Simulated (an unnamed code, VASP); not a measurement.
# ZnP2 (P4_32_12): VASP beside the unnamed code, part 2 of 2

One calculation is typed for both programs; each brings its own data sets. How far apart do they land? The cell is taken from a series of runs on this material, whose earlier steps may have relaxed, scaled, displaced or heated it; both programs get it as it stands.

VASP 6.6.1 and the unnamed code.

So far: The structure; VASP: relaxation of cell and atoms, LDA.

### Step 3. The unnamed code: relaxation of cell and atoms, LDA

Level of this step: the unnamed code beside VASP: Kohn-Sham DFT, plane waves, LDA (unnamed code).

The unnamed code runs on its default PAW (the set named soft_2) files.

The same cell, functional (in two slightly different forms), mesh and smearing now go to the unnamed code.

File input.yaml:

```yaml
crystal:
  lattice:
    - [5.0527194, 0.0, 0.0]
    - [0.0, 5.0527194, 0.0]
    - [0.0, 0.0, 18.4153416]
  atoms:
    - { symbol: Zn, position: [0.34500034, 0.86303953, 0.44916634] }
    - { symbol: Zn, position: [0.65499966, 0.13696047, 0.94916634] }
    - { symbol: Zn, position: [0.86303953, 0.34500034, 0.55083366] }
    - { symbol: Zn, position: [0.36303953, 0.15499966, 0.69916634] }
    - { symbol: Zn, position: [0.63696047, 0.84500034, 0.19916634] }
    - { symbol: Zn, position: [0.15499966, 0.36303953, 0.30083366] }
    - { symbol: Zn, position: [0.84500034, 0.63696047, 0.80083366] }
    - { symbol: Zn, position: [0.13696047, 0.65499966, 0.05083366] }
    - { symbol: P, position: [0.99050602, 0.01836965, 0.37596085] }
    - { symbol: P, position: [0.00949398, 0.98163035, 0.87596085] }
    - { symbol: P, position: [0.01836965, 0.99050602, 0.62403915] }
    - { symbol: P, position: [0.51836965, 0.50949398, 0.62596085] }
    - { symbol: P, position: [0.48163035, 0.49050602, 0.12596085] }
    - { symbol: P, position: [0.50949398, 0.51836965, 0.37403915] }
    - { symbol: P, position: [0.49050602, 0.48163035, 0.87403915] }
    - { symbol: P, position: [0.98163035, 0.00949398, 0.12403915] }
    - { symbol: P, position: [0.80268802, 0.31926596, 0.05924689] }
    - { symbol: P, position: [0.18073404, 0.30268802, 0.80924689] }
    - { symbol: P, position: [0.81926596, 0.69731198, 0.30924689] }
    - { symbol: P, position: [0.30268802, 0.18073404, 0.19075311] }
    - { symbol: P, position: [0.69731198, 0.81926596, 0.69075311] }
    - { symbol: P, position: [0.19731198, 0.68073404, 0.55924689] }
    - { symbol: P, position: [0.31926596, 0.80268802, 0.94075311] }
    - { symbol: P, position: [0.68073404, 0.19731198, 0.44075311] }
basis:
  ecutwfc: 420
  xc_grid: 2
hamiltonian:
  xc: lda
kpoints:
  mp_grid: { grid: [5, 5, 2] }
scf:
  occupations: { method: fermi_dirac, width: 0.01 }
  max_iter: 150
output:
  forces: true
  stress: true
relax:
  f_tol: 0.01
  max_steps: 60
  cell: {}
checkpoint:
  write: "../lda.run"
  compress: false
  write_wavefunctions: false
  write_every: 100000
```

On the command line:

```console
$ dft run input.yaml --threads 4 --pin off --max-ram 5652MiB --backend cpu --events-out ev --progress --plain --runs-dir out
```

Numbers of over 12 decimals in the logs are rounded to 6 here.

Log:

```text
Engine: dft, aarch64-unknown-linux-gnu
Pseudopotentials: kind: paw
Pseudopotential: Zn, paw, valence charge 12, recommended cutoff 420 eV (normal), Zn.paw
Pseudopotential: P, paw, valence charge 5, recommended cutoff 420 eV (normal), P.paw
Functional definition: SPW92
  exchange = slater_x
  correlation = pw_c
Crystal: 24 atoms, lattice volume = 470.143 Å³
Basis set: ecut = 420 eV, 9185 PW (Γ), exchange–correlation on 72×72×250 points (8 copies of the dense FFT grid, shifted against one another)
Bands: 112, of which v1, the nominal top of the filled ones, is band 88 counted from 1 (87 counted from 0)
Symmetry: 8 space group operations
Space group: P43212 (ITA 96), of the structure as read, at distance tolerance 7.8e-5 Å
k-points: 12 of 50
Non-local potential: Zn, projectors of the file, l = 0: 2, l = 1: 2, l = 2: 3, l = 3: 1
Non-local potential: P, projectors of the file, l = 0: 2, l = 1: 2, l = 2: 2
PAW form: soft (Blöchl's): semilocal exchange-correlation on the pseudo side does not see the compensation charge
PAW frozen core: Zn, regenerated for the run's functional, and the local potential with it (the file was generated under x = pbe(κ = 0.804, μ = 0.219515), c = pbe(β = 0.066725))
PAW frozen core: P, regenerated for the run's functional, and the local potential with it (the file was generated under x = pbe(κ = 0.804, μ = 0.219515), c = pbe(β = 0.066725))
PAW one-centre angular grid: Zn, 590 points (default); XC on 64 Gauss nodes
PAW one-centre angular grid: P, 110 points (default); XC on 64 Gauss nodes
Initial density: superposition of atomic densities (neutral atoms: chi_scale 0, normalization atom), corrected by the library's trained network
Initial wavefunctions: pseudopotential atomic-orbital guess
Functional: x = slater, c = lda
SCF iter   1: F=—  HF=-37591.321781 eV  |F-HF|=—  |Δ(HF+E_count)|=         —  Δρ=5.04e-3  dr2=1.05e-1  ethr=1.77e-3  ⟨swp⟩=8.8  Hψ=7064  notcnv=0  defer=67
preconditioner: auto → Resta (q_TF=auto, 2.316 Å⁻¹)  ε∞=6.7  [insulator: Δε(μ)=1.357 eV  Ē_g=9.504 eV  σ=0.010 eV  W_gap=1.00  n_scr=92 (ndim 8)  ℏωp=22.7 eV  f_vac=0.022  D(μ)=0.00/eV (n_scr^D=0)  ε∞_Penn≈6.7]
SCF iter   2: F=—  HF=-37591.296379 eV  |F-HF|=—  |Δ(HF+E_count)|=   2.54e-2  Δρ=2.63e-3  dr2=3.33e-2  ethr=5.95e-5  ⟨swp⟩=2.8  Hψ=2648  notcnv=0  defer=211
SCF iter   3: F=—  HF=-37591.292890 eV  |F-HF|=—  |Δ(HF+E_count)|=   3.49e-3  Δρ=1.99e-3  dr2=1.02e-2  ethr=1.89e-5  ⟨swp⟩=3.0  Hψ=2192  notcnv=0  defer=211
SCF iter   4: F=—  HF=-37591.287390 eV  |F-HF|=—  |Δ(HF+E_count)|=   5.50e-3  Δρ=2.55e-4  dr2=3.84e-4  ethr=5.82e-6  ⟨swp⟩=2.1  Hψ=2120  notcnv=0  defer=211
SCF iter   5: F=—  HF=-37591.287389 eV  |F-HF|=—  |Δ(HF+E_count)|=   1.09e-6  Δρ=9.34e-5  dr2=6.99e-5  ethr=2.18e-7  ⟨swp⟩=3.0  Hψ=2433  notcnv=0  defer=211
SCF iter   6: F=—  HF=-37591.287348 eV  |F-HF|=—  |Δ(HF+E_count)|=   4.01e-5  Δρ=2.15e-5  dr2=2.20e-6  ethr=3.97e-8  ⟨swp⟩=3.0  Hψ=2189  notcnv=0  defer=211
SCF iter   7: F=—  HF=-37591.287349 eV  |F-HF|=—  |Δ(HF+E_count)|=   5.77e-7  Δρ=8.13e-6  dr2=3.11e-7  ethr=1.25e-9  ⟨swp⟩=2.0  Hψ=2148  notcnv=0  defer=211
SCF iter   8: F=-37591.287349 eV  HF=-37591.287349 eV  |F-HF|=1.78e-8  |Δ(HF+E_count)|=   4.05e-9  Δρ=2.03e-6  dr2=2.90e-8  ethr=5.68e-11  ⟨swp⟩=5.0  Hψ=4794  notcnv=0
SCF 1 converged in 8 iterations: F = -37591.287349 eV  dr2 = 2.90e-8
  greatest PAW one-centre occupation: 0.982 electrons in one spin orbital (limit 2), on the Zn atom at site 2 (counted from 0), in its partial waves of l = 2
relax step   1: F+E_penalty+E_count = -37591.28734899 eV  Δ(F+E_penalty+E_count) = +0.000e0 eV  max|allowed force component| = 2.508e-1 eV/Å  Δτ_max = 0.0000 Å  P = -2.892 GPa  Ω = 470.143 Å³  (8 SCF iters, dr2 threshold 1.00e-7 eV, accepted)
[...]
relax step   4: F+E_penalty+E_count = -37591.51780420 eV  Δ(F+E_penalty+E_count) = -4.040e-4 eV  max|allowed force component| = 1.307e-2 eV/Å  Δτ_max = 0.0033 Å  P = +0.031 GPa  Ω = 450.872 Å³  energy of the carried Pulay correction = +6.806e-3 eV  (5 SCF iters, dr2 threshold 1.46e-7 eV, accepted)
[...]
relax step   5: F+E_penalty+E_count = -37591.51785235 eV  Δ(F+E_penalty+E_count) = -4.815e-5 eV  max|allowed force component| = 2.718e-3 eV/Å  Δτ_max = 0.0008 Å  P = -0.004 GPa  Ω = 451.033 Å³  energy of the carried Pulay correction = +6.748e-3 eV  (5 SCF iters, dr2 threshold 1.07e-8 eV, accepted)
[...]
relax step   6: F+E_penalty+E_count = -37591.51180031 eV  Δ(F+E_penalty+E_count) = +6.052e-3 eV  max|allowed force component| = 2.662e-3 eV/Å  Δτ_max = 0.0000 Å  P = -0.016 GPa  Ω = 451.033 Å³  stress off target by 1.65e-2 GPa  SCF on the basis re-selected at this cell (its energy is not comparable with the rows above)  (6 SCF iters)
basis re-selected at this cell: Δ(F+E_penalty+E_count) = +6.052e-3 eV, ΔP = -0.012 GPa vs the last step (what re-selecting the basis moved, of the pressure what is left beyond the Pulay correction that the steps carried, after the strain that the cell walked since its last selection, with what the two solves' SCF thresholds leave and, on support functions, any second-order correction that the steps lacked; it is no m [...]
SCF converged after 6 iterations
Free energy (F): -37591.511800 eV
Harris-Foulkes:  -37591.511800 eV  (|F-HF|=7.28e-12)
Internal energy: -37591.511800 eV  (E = F + TS)
E sigma→0 (E₀):  -37591.511800 eV
Fermi energy:    7.367503 eV
--- Per-component energies (eV) ---
  E_band       = 111.679019
  E_kinetic    = 2201.260994
  E_local      = -17156.768956  (includes V_loc(G=0)·N_el)
  E_nonlocal   = 5465.233587
  E_hartree    = 7142.969529
  E_xc         = -2079.049875
  E_vxc        = -1422.041934  (∫ρ·V_xc dr)
  E_paw        = -22658.502335  (= ΣΔE_a)
  E_vpaw       = -3261.941197  (= ΣTr[D̂ρ^β])
  E_aug_tail   = -0.002858  (compensation charges beyond the density's cutoff)
  E_ewald      = -10520.986641
  E_core_change = 14.334754  (= ΣΔE_core)
  E_smearing   = -0.000000  (= −TS)
  E_closure    = 0.000000  (closes the sum)
  Σ components = -37591.511800   (vs F -37591.511800, Δ=0.00e0)
--- Forces (eV/Å), atoms counted from 1 ---
  atom   1  Zn     0.00173311     0.00027208    -0.00079857
  atom   2  Zn    -0.00173311    -0.00027208    -0.00079857
  atom   3  Zn     0.00027208     0.00173311     0.00079857
  atom   4  Zn     0.00027208    -0.00173311    -0.00079857
  atom   5  Zn    -0.00027208     0.00173311    -0.00079857
  atom   6  Zn    -0.00173311     0.00027208     0.00079857
  atom   7  Zn     0.00173311    -0.00027208     0.00079857
  atom   8  Zn    -0.00027208    -0.00173311     0.00079857
  atom   9  P      0.00101084     0.00203233     0.00043552
  atom  10  P     -0.00101084    -0.00203233     0.00043552
  atom  11  P      0.00203233     0.00101084    -0.00043552
  atom  12  P      0.00203233    -0.00101084     0.00043552
  atom  13  P     -0.00203233     0.00101084     0.00043552
  atom  14  P     -0.00101084     0.00203233    -0.00043552
  atom  15  P      0.00101084    -0.00203233    -0.00043552
  atom  16  P     -0.00203233    -0.00101084    -0.00043552
  atom  17  P      0.00266190     0.00040391    -0.00102190
  atom  18  P     -0.00040391     0.00266190    -0.00102190
  atom  19  P      0.00040391    -0.00266190    -0.00102190
  atom  20  P      0.00266190    -0.00040391     0.00102190
  atom  21  P     -0.00266190     0.00040391     0.00102190
  atom  22  P     -0.00266190    -0.00040391    -0.00102190
  atom  23  P      0.00040391     0.00266190     0.00102190
  atom  24  P     -0.00040391    -0.00266190     0.00102190
  max |Σ_I F_I| component: 1.08e-16 eV/Å
--- Stress (GPa, compression-positive) ---
       -0.016451      -0.000000      -0.000000
       -0.000000      -0.016451       0.000000
       -0.000000       0.000000      -0.013929
  P = ⅓ Tr σ = -0.0156 GPa (-0.156 kbar)
--- Relaxed structure (5 steps of the walk, 5 accepted, 1 SCFs on fresh bases) ---
  F+E_penalty+E_count = -37591.51180031 eV   max|allowed force component| = 2.662e-3 eV/Å   (the final SCF, on the basis selected at the relaxed cell)
  cell:  # Å, volume = 451.0328 Å³
    - [4.982043, 0, 0.0]
    - [0, 4.982043, 0]
    - [0.0, 0, 18.171604]
  atoms:
    - { symbol: Zn, position: [0.345787, 0.863330, 0.449412] }
    - { symbol: Zn, position: [0.654213, 0.136670, 0.949412] }
    - { symbol: Zn, position: [0.863330, 0.345787, 0.550588] }
    - { symbol: Zn, position: [0.363330, 0.154213, 0.699412] }
    - { symbol: Zn, position: [0.636670, 0.845787, 0.199412] }
    - { symbol: Zn, position: [0.154213, 0.363330, 0.300588] }
    - { symbol: Zn, position: [0.845787, 0.636670, 0.800588] }
    - { symbol: Zn, position: [0.136670, 0.654213, 0.050588] }
    - { symbol: P, position: [0.994800, 0.019309, 0.375900] }
    - { symbol: P, position: [0.00520006, 0.980691, 0.875900] }
    - { symbol: P, position: [0.019309, 0.994800, 0.624100] }
    - { symbol: P, position: [0.519309, 0.505200, 0.625900] }
    - { symbol: P, position: [0.480691, 0.494800, 0.125900] }
    - { symbol: P, position: [0.505200, 0.519309, 0.374100] }
    - { symbol: P, position: [0.494800, 0.480691, 0.874100] }
    - { symbol: P, position: [0.980691, 0.00520006, 0.124100] }
    - { symbol: P, position: [0.804203, 0.321022, 0.058246] }
    - { symbol: P, position: [0.178978, 0.304203, 0.808246] }
    - { symbol: P, position: [0.821022, 0.695797, 0.308246] }
    - { symbol: P, position: [0.304203, 0.178978, 0.191754] }
    - { symbol: P, position: [0.695797, 0.821022, 0.691754] }
    - { symbol: P, position: [0.195797, 0.678978, 0.558246] }
    - { symbol: P, position: [0.321022, 0.804203, 0.941754] }
    - { symbol: P, position: [0.678978, 0.195797, 0.441754] }
```

Wall time 1.7 min (4 threads of Arm Neoverse V2, shared host); peak memory 1.4 GiB.

### Step 4. Differences

Known differences besides the potentials themselves: VASP's second relaxation, with the basis of the relaxed cell, did not converge, so the first is compared; the cutoff is 420 eV in the unnamed code and 500 eV in VASP; VASP's log shows a relativistic correction to its local exchange, the unnamed code's none; the unnamed code adds a Pulay correction to the stress that steers its cell, VASP none. Total energies have different zeros and are not compared.

Both answers:

| quantity | unnamed code | VASP | difference |
| --- | --- | --- | --- |
| volume (Å³) | 451.03 | 451.44 | -0.09 % |
| edge a after relaxation, in the typed setting (Å) | 4.982 | 4.984 | -0.03 % |
| edge c after relaxation, in the typed setting (Å) | 18.172 | 18.177 | -0.03 % |

### Step 5. Results

| Item | Value |
| --- | --- |
| difference in volume (relaxation of cell and atoms, LDA) | -0.091 % |

In words: The difference in volume is -0.091 % (relaxation of cell and atoms, LDA), within the 1.2 % picked in this series as the mark of a large difference, as far as the stopping tolerances let one tell. VASP runs on this material, other cells and data sets included, that failed, so that no pair exists: relaxation of cell and atoms, LDA (timeout). How closely two codes agree says nothing of how well the functional describes the real material.

[Lines on the potential files, build, host, timing and source positions are cut from VASP's logs without a mark.]

[Logs are printed without paths, hosts, clocks, repeated set-up lines and the standing remarks that a program may print on its own settings, such as how far it seeks lower states.]

[Hosts, paths, dates, database ids (printed as entryN), source tags and the programs' standing remarks are cut or masked in the printed files.]

[VASP runs that did not converge can be left out without a line of their own.]
